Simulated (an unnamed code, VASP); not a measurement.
# KTaO3 in two plane-wave programs

Wanted: the spread between two codes on one cell, functional and k mesh. The cell is taken from a series of VASP runs on this material, whose earlier steps may have relaxed, scaled or displaced it; both programs get it as it stands.

Calculated with the unnamed code; plane waves, with VASP 6.6.1 beside it; zone-centre phonons at LDA.

## Step 1: Starting point

The structure is cubic, space group Pm-3m (No. 221). Conventional cell: a = 3.960 Å, b = 3.960 Å, c = 3.960 Å, α = 90.00°, β = 90.00°, γ = 90.00°. Ta has 6 O at 1.98 Å nearest. Nearest to K lie 12 O at 2.80 Å. Nearest to O lie 2 Ta at 1.98 Å and 4 K at 2.80 Å. Farther neighbours and most contacts between anions are not listed.

Structure file:

```cif
data_structure
_symmetry_space_group_name_H-M 'P 1'
_symmetry_Int_Tables_number 1
_cell_length_a 3.9600
_cell_length_b 3.9600
_cell_length_c 3.9600
_cell_angle_alpha 90.000
_cell_angle_beta 90.000
_cell_angle_gamma 90.000
_cell_volume 62.10
loop_
_atom_site_label
_atom_site_type_symbol
_atom_site_fract_x
_atom_site_fract_y
_atom_site_fract_z
_atom_site_occupancy
Ta1 Ta 0.00000 0.00000 0.00000 1
K2 K 0.50000 0.50000 0.50000 1
O3 O 0.00000 0.00000 0.50000 1
O4 O 0.00000 0.50000 0.00000 1
O5 O 0.50000 0.00000 0.00000 1
```

## Step 2: VASP: zone-centre phonons, LDA

Second derivatives magnify differences that forces hide, and they need a tight electronic threshold.

Lines of VASP's logs that name or quote its potential files are left out.

Input file INCAR:

```
SYSTEM = KTaO3
PREC = Accurate
ENCUT = 520
EDIFF = 1E-08
NELM = 100
ISMEAR = 0
SIGMA = 0.03
LREAL = .FALSE.
ALGO = Normal
GGA = CA
NBANDS = 25
LORBIT = 11
LWAVE = .FALSE.
LCHARG = .FALSE.
KPAR = 4
IBRION = 8
LEPSILON = .TRUE.
ISIF = 2
```

Input file POSCAR:

```
KTaO3
1.0
    3.9600151627      0.0000000000      0.0000000000
    0.0000000000      3.9600151627      0.0000000000
    0.0000000000      0.0000000000      3.9600151627
Ta K O
1 1 3
Direct
    0.0000000000      0.0000000000      0.0000000000
    0.5000000000      0.5000000000      0.5000000000
    0.0000000000      0.0000000000      0.5000000000
    0.0000000000      0.5000000000      0.0000000000
    0.5000000000      0.0000000000      0.0000000000
```

Input file KPOINTS:

```
Automatic mesh
0
Gamma
6 6 6
0 0 0
```

Potentials, in the order of the species: Ta_pv, K_sv and O (LDA family, release 64).

Started as:

```console
mpirun -np 4 vasp_std
```

Numbers of over 12 decimals in the logs are rounded to 6 here.

Output:

```text
[banner, memory and clock lines left out]
running    4 mpi-ranks, on    1 nodes
 distrk:  each k-point on    1 cores,    4 groups
 distr:  one band on    1 cores,    1 groups

 POSCAR found type information on POSCAR TaK O
 POSCAR found :  3 types and       5 ions
 LDA part: xc-table for (Slater(with rela. corr.)+CA(PZ))
 , standard interpolation
 POSCAR, INCAR and KPOINTS ok, starting setup
 FFT: planning ... GRIDC
 FFT: planning ... GRID_SOFT
 FFT: planning ... GRID
 WAVECAR not read
 entering main loop
       N       E                     dE             d eps       ncg     rms          rms(c)
DAV:   1     0.329903009911E+03    0.32990E+03   -0.20905E+04  1000   0.154E+03
DAV:   2    -0.333987711151E+02   -0.36330E+03   -0.35355E+03  1172   0.441E+02
DAV:   3    -0.528017773739E+02   -0.19403E+02   -0.19340E+02  1479   0.982E+01
DAV:   4    -0.533026879579E+02   -0.50091E+00   -0.49990E+00  1607   0.114E+01
DAV:   5    -0.533069369031E+02   -0.42489E-02   -0.42475E-02  1373   0.958E-01    0.353E+01
DAV:   6    -0.453861980767E+02    0.79207E+01   -0.38385E+01  1250   0.424E+01    0.142E+01
DAV:   7    -0.451581914790E+02    0.22801E+00   -0.22414E+00  1330   0.963E+00    0.936E+00
DAV:   8    -0.450686549907E+02    0.89536E-01   -0.35895E-01  1276   0.499E+00    0.180E+00
DAV:   9    -0.450590687168E+02    0.95863E-02   -0.28386E-02  1288   0.130E+00    0.238E-01
DAV:  10    -0.450579419163E+02    0.11268E-02   -0.92886E-03  1363   0.656E-01    0.960E-02
DAV:  11    -0.450578784422E+02    0.63474E-04   -0.79178E-04  1386   0.193E-01    0.310E-02
DAV:  12    -0.450578802803E+02   -0.18381E-05   -0.27636E-05  1491   0.402E-02    0.667E-03
DAV:  13    -0.450578797954E+02    0.48482E-06   -0.25583E-06  1286   0.121E-02    0.376E-03
DAV:  14    -0.450578797663E+02    0.29157E-07   -0.23566E-07  1458   0.344E-03    0.103E-03
DAV:  15    -0.450578797648E+02    0.15070E-08   -0.19178E-08  1062   0.124E-03
   1 F= -.45057880E+02 E0= -.45057880E+02  d E =-.246717E-33
 Linear response reoptimize wavefunctions to high precision
DAV:   1    -0.450578797649E+02   -0.90949E-10   -0.45820E-09  1083   0.607E-04
DAV:   2    -0.450578797649E+02   -0.38199E-10   -0.55457E-10   827   0.172E-04
 Linear response G [H, r] |phi>, progress :
  Direction:   1
       N       E                     dE             d eps       ncg     rms
RMM:   1    -0.135016075676E+03   -0.13502E+03    0.71308E+02  1701   0.195E+02
RMM:   2    -0.129259788001E+03    0.57563E+01   -0.31110E+01  1675   0.347E+01
RMM:   3    -0.129785499729E+03   -0.52571E+00   -0.41645E+00  1973   0.741E+00
RMM:   4    -0.129853937947E+03   -0.68438E-01   -0.75798E-01  2164   0.236E+00
RMM:   5    -0.129870225061E+03   -0.16287E-01   -0.20099E-01  2267   0.106E+00
RMM:   6    -0.129876417146E+03   -0.61921E-02   -0.74906E-02  2339   0.531E-01
RMM:   7    -0.129878721567E+03   -0.23044E-02   -0.13356E-02  2375   0.301E-01
RMM:   8    -0.129878433842E+03    0.28772E-03   -0.68595E-03  2407   0.189E-01
RMM:   9    -0.129877914695E+03    0.51915E-03    0.24840E-02  2380   0.130E-01
RMM:  10    -0.129878274719E+03   -0.36002E-03   -0.80058E-03  2321   0.972E-02
RMM:  11    -0.129877766502E+03    0.50822E-03   -0.10647E-02  2260   0.769E-02
RMM:  12    -0.129877284054E+03    0.48245E-03    0.83922E-03  2223   0.646E-02
RMM:  13    -0.129877121671E+03    0.16238E-03    0.87004E-03  2202   0.573E-02
RMM:  14    -0.129876861332E+03    0.26034E-03    0.45685E-03  2215   0.530E-02
RMM:  15    -0.129877106021E+03   -0.24469E-03    0.12332E-02  2222   0.502E-02
RMM:  16    -0.129876993267E+03    0.11275E-03   -0.52725E-03  2235   0.485E-02
RMM:  17    -0.129877146367E+03   -0.15310E-03    0.13658E-02  2242   0.475E-02
RMM:  18    -0.129877034763E+03    0.11160E-03   -0.92764E-03  2252   0.467E-02
 Linear response G [H, r] |phi>, progress :
  Direction:   2
       N       E                     dE             d eps       ncg     rms
RMM:   1    -0.147741852208E+03   -0.14774E+03    0.55564E+02  1682   0.195E+02
RMM:   2    -0.148126912227E+03   -0.38506E+00   -0.34088E+01  1614   0.372E+01
RMM:   3    -0.148708816080E+03   -0.58190E+00   -0.46284E+00  2007   0.857E+00
RMM:   4    -0.148833878347E+03   -0.12506E+00   -0.79596E-01  2207   0.284E+00
RMM:   5    -0.148875188505E+03   -0.41310E-01   -0.15588E-01  2328   0.127E+00
RMM:   6    -0.148888371077E+03   -0.13183E-01   -0.40028E-02  2339   0.629E-01
RMM:   7    -0.148892070439E+03   -0.36994E-02   -0.66206E-03  2418   0.361E-01
RMM:   8    -0.148893322245E+03   -0.12518E-02    0.61524E-03  2429   0.222E-01
RMM:   9    -0.148893851966E+03   -0.52972E-03   -0.33908E-02  2407   0.156E-01
RMM:  10    -0.148894393922E+03   -0.54196E-03    0.24743E-03  2369   0.115E-01
RMM:  11    -0.148894581854E+03   -0.18793E-03    0.57814E-03  2306   0.932E-02
RMM:  12    -0.148895018436E+03   -0.43658E-03   -0.91704E-03  2263   0.792E-02
RMM:  13    -0.148895240171E+03   -0.22173E-03   -0.50000E-03  2249   0.709E-02
[...]
RMM:  23    -0.822328934314E+00   -0.72405E-06   -0.45136E-06  3934   0.272E-03    0.105E-04
 change of polarisation eV/A/(eV/A) component  3 :    -0.126    -0.236     1.581
 dielectric tensor                  component  3 :    -0.366    -0.689     5.608
 Linear response DOF=           4
 Linear response progress:
  Degree of freedom:   1/  4
[...]
RMM:   7    -0.306897437159E+00   -0.99242E-05   -0.20757E-05  4198   0.969E-03    0.153E-03
RMM:   8    -0.306895292686E+00    0.21445E-05   -0.11048E-05  4402   0.513E-03    0.916E-04
RMM:   9    -0.306892420036E+00    0.28727E-05    0.50146E-07  4350   0.324E-03    0.764E-04
RMM:  10    -0.306887602052E+00    0.48180E-05   -0.32270E-06  4308   0.239E-03    0.800E-05
RMM:  11    -0.306886886174E+00    0.71588E-06   -0.10627E-07  4479   0.180E-03    0.860E-05
RMM:  12    -0.306886426164E+00    0.46001E-06   -0.37680E-06  4578   0.152E-03    0.667E-05
RMM:  13    -0.306885463222E+00    0.96294E-06    0.16152E-07  4542   0.138E-03    0.575E-05
RMM:  14    -0.306885978844E+00   -0.51562E-06   -0.11596E-06  4593   0.129E-03    0.584E-05
RMM:  15    -0.306885559446E+00    0.41940E-06    0.66491E-07  4635   0.124E-03    0.717E-06
RMM:  16    -0.306885539381E+00    0.20064E-07   -0.60361E-07  4704   0.121E-03    0.871E-06
RMM:  17    -0.306885468402E+00    0.70980E-07    0.10203E-06  4712   0.119E-03    0.733E-06
RMM:  18    -0.306885325776E+00    0.14263E-06   -0.85180E-07  4734   0.118E-03    0.103E-05
RMM:  19    -0.306885405857E+00   -0.80082E-07   -0.46087E-08  4626   0.117E-03    0.107E-05
RMM:  20    -0.306885436261E+00   -0.30404E-07   -0.75583E-07  4544   0.117E-03    0.104E-05
RMM:  21    -0.306885357739E+00    0.78522E-07   -0.47680E-07  4501   0.117E-03    0.123E-05
 first order change of Fermi-energy  -0.64592E-02
 force on displaced ion       2 direction 1 :  -3.940  -0.000   0.000
 Born effective charge ion    2 direction 1 :   1.153   0.000   0.000
 Linear response progress:
  Degree of freedom:   3/  4
       N       E                     dE             d eps       ncg     rms          rms(c)
RMM:   1    -0.365554821008E+00   -0.36555E+00    0.22681E-01  6194   0.264E+00
RMM:   2    -0.359992228753E+00    0.55626E-02   -0.11190E-02  5398   0.458E-01    0.117E-01
RMM:   3    -0.361186814541E+00   -0.11946E-02   -0.20251E-03  5374   0.156E-01    0.578E-02
RMM:   4    -0.362616237419E+00   -0.14294E-02   -0.57563E-04  5361   0.106E-01    0.144E-02
RMM:   5    -0.362681613358E+00   -0.65376E-04   -0.74899E-05  6250   0.305E-02    0.422E-03
RMM:   6    -0.362692179045E+00   -0.10566E-04   -0.14009E-05  6961   0.104E-02    0.236E-03
RMM:   7    -0.362690096053E+00    0.20830E-05   -0.41301E-06  6756   0.518E-03    0.733E-04
RMM:   8    -0.362689474451E+00    0.62160E-06   -0.16773E-06  7203   0.294E-03    0.343E-04
RMM:   9    -0.362691064444E+00   -0.15900E-05   -0.17745E-06  7202   0.192E-03    0.166E-04
RMM:  10    -0.362690486577E+00    0.57787E-06   -0.26216E-07  7320   0.149E-03    0.581E-05
RMM:  11    -0.362690491554E+00   -0.49768E-08   -0.36474E-07  7453   0.126E-03    0.527E-05
RMM:  12    -0.362690551369E+00   -0.59815E-07   -0.10060E-06  7504   0.114E-03    0.172E-05
RMM:  13    -0.362690574530E+00   -0.23161E-07   -0.25630E-07  7567   0.106E-03    0.125E-05
RMM:  14    -0.362690579900E+00   -0.53703E-08   -0.90381E-07  7516   0.101E-03    0.111E-05
RMM:  15    -0.362690593046E+00   -0.13146E-07   -0.10842E-06  7481   0.983E-04    0.586E-06
RMM:  16    -0.362690553231E+00    0.39815E-07   -0.48710E-07  7435   0.962E-04    0.540E-06
RMM:  17    -0.362690538306E+00    0.14925E-07   -0.47569E-07  7411   0.950E-04    0.906E-06
RMM:  18    -0.362690576398E+00   -0.38092E-07   -0.81026E-07  7452   0.942E-04    0.137E-05
RMM:  19    -0.362690580775E+00   -0.43766E-08   -0.82109E-07  7256   0.937E-04    0.141E-05
RMM:  20    -0.362690523793E+00    0.56982E-07   -0.67783E-07  7224   0.934E-04    0.148E-05
RMM:  21    -0.362690555752E+00   -0.31959E-07   -0.57730E-07  7295   0.931E-04    0.123E-05
RMM:  22    -0.362690565586E+00   -0.98342E-08   -0.60327E-07  7298   0.930E-04    0.118E-05
RMM:  23    -0.362690614130E+00   -0.48544E-07   -0.99510E-07  7369   0.928E-04    0.112E-05
RMM:  24    -0.362690578711E+00    0.35419E-07   -0.86749E-07  7286   0.928E-04    0.112E-05
 first order change of Fermi-energy  -0.59676E-01
 force on displaced ion       3 direction 1 :  -4.269   0.000   0.000
 Born effective charge ion    3 direction 1 :  -1.713   0.000   0.000
 Linear response progress:
  Degree of freedom:   4/  4
       N       E                     dE             d eps       ncg     rms          rms(c)
RMM:   1    -0.378498249111E+00   -0.37850E+00    0.29872E-01  3898   0.288E+00
RMM:   2    -0.369369673024E+00    0.91286E-02   -0.11951E-02  3362   0.527E-01    0.202E-01
RMM:   3    -0.370531983162E+00   -0.11623E-02   -0.35669E-03  3195   0.246E-01    0.110E-01
RMM:   4    -0.372279919972E+00   -0.17479E-02   -0.11970E-03  3344   0.152E-01    0.376E-02
RMM:   5    -0.372632352507E+00   -0.35243E-03   -0.12416E-04  3656   0.493E-02    0.555E-03
RMM:   6    -0.372642212152E+00   -0.98596E-05   -0.24205E-05  3967   0.142E-02    0.368E-03
RMM:   7    -0.372618120839E+00    0.24091E-04   -0.56678E-06  3744   0.753E-03    0.917E-04
RMM:   8    -0.372628278052E+00   -0.10157E-04   -0.22444E-06  4042   0.385E-03    0.257E-04
RMM:   9    -0.372628457230E+00   -0.17918E-06   -0.55650E-06  4414   0.222E-03    0.143E-04
RMM:  10    -0.372628511840E+00   -0.54610E-07    0.14743E-06  4412   0.161E-03    0.423E-05
RMM:  11    -0.372627916072E+00    0.59577E-06   -0.54420E-07  4423   0.134E-03    0.259E-05
RMM:  12    -0.372628051951E+00   -0.13588E-06   -0.32090E-07  4617   0.119E-03    0.153E-05
RMM:  13    -0.372628024782E+00    0.27169E-07   -0.36496E-07  4532   0.111E-03    0.853E-06
RMM:  14    -0.372628049961E+00   -0.25179E-07   -0.14684E-07  4554   0.106E-03    0.484E-06
RMM:  15    -0.372628040116E+00    0.98451E-08   -0.28448E-07  4575   0.103E-03    0.428E-06
RMM:  16    -0.372628041023E+00   -0.90662E-09   -0.55393E-07  4580   0.101E-03    0.154E-06
RMM:  17    -0.372628008355E+00    0.32667E-07    0.51047E-07  4481   0.100E-03    0.266E-06
RMM:  18    -0.372628002747E+00    0.56085E-08   -0.66766E-07  4392   0.994E-04    0.177E-06
RMM:  19    -0.372628015117E+00   -0.12370E-07   -0.16956E-07  4367   0.991E-04    0.277E-06
RMM:  20    -0.372628015420E+00   -0.30392E-09   -0.55436E-07  4361   0.988E-04    0.286E-06
RMM:  21    -0.372628068906E+00   -0.53486E-07   -0.24953E-07  4484   0.987E-04    0.278E-06
RMM:  22    -0.372628028027E+00    0.40880E-07   -0.62355E-07  4424   0.985E-04    0.304E-06
 first order change of Fermi-energy   0.44398E-01
 force on displaced ion       3 direction 3 :  -0.000  -0.000 -13.823
 Born effective charge ion    3 direction 3 :   0.000   0.000  -6.606
 Born effective charges drift removed
 Linear response finished
```

[end of part 1 of 3]

[Lines on the potential files, build, host, timing and source positions are cut from VASP's logs without a mark.]

[Logs are printed without paths, hosts, clocks, repeated set-up lines and the standing remarks that a program may print on its own settings, such as how far it seeks lower states.]

[Hosts, paths, dates, database ids (printed as entryN), source tags and the programs' standing remarks are cut or masked in the printed files.]
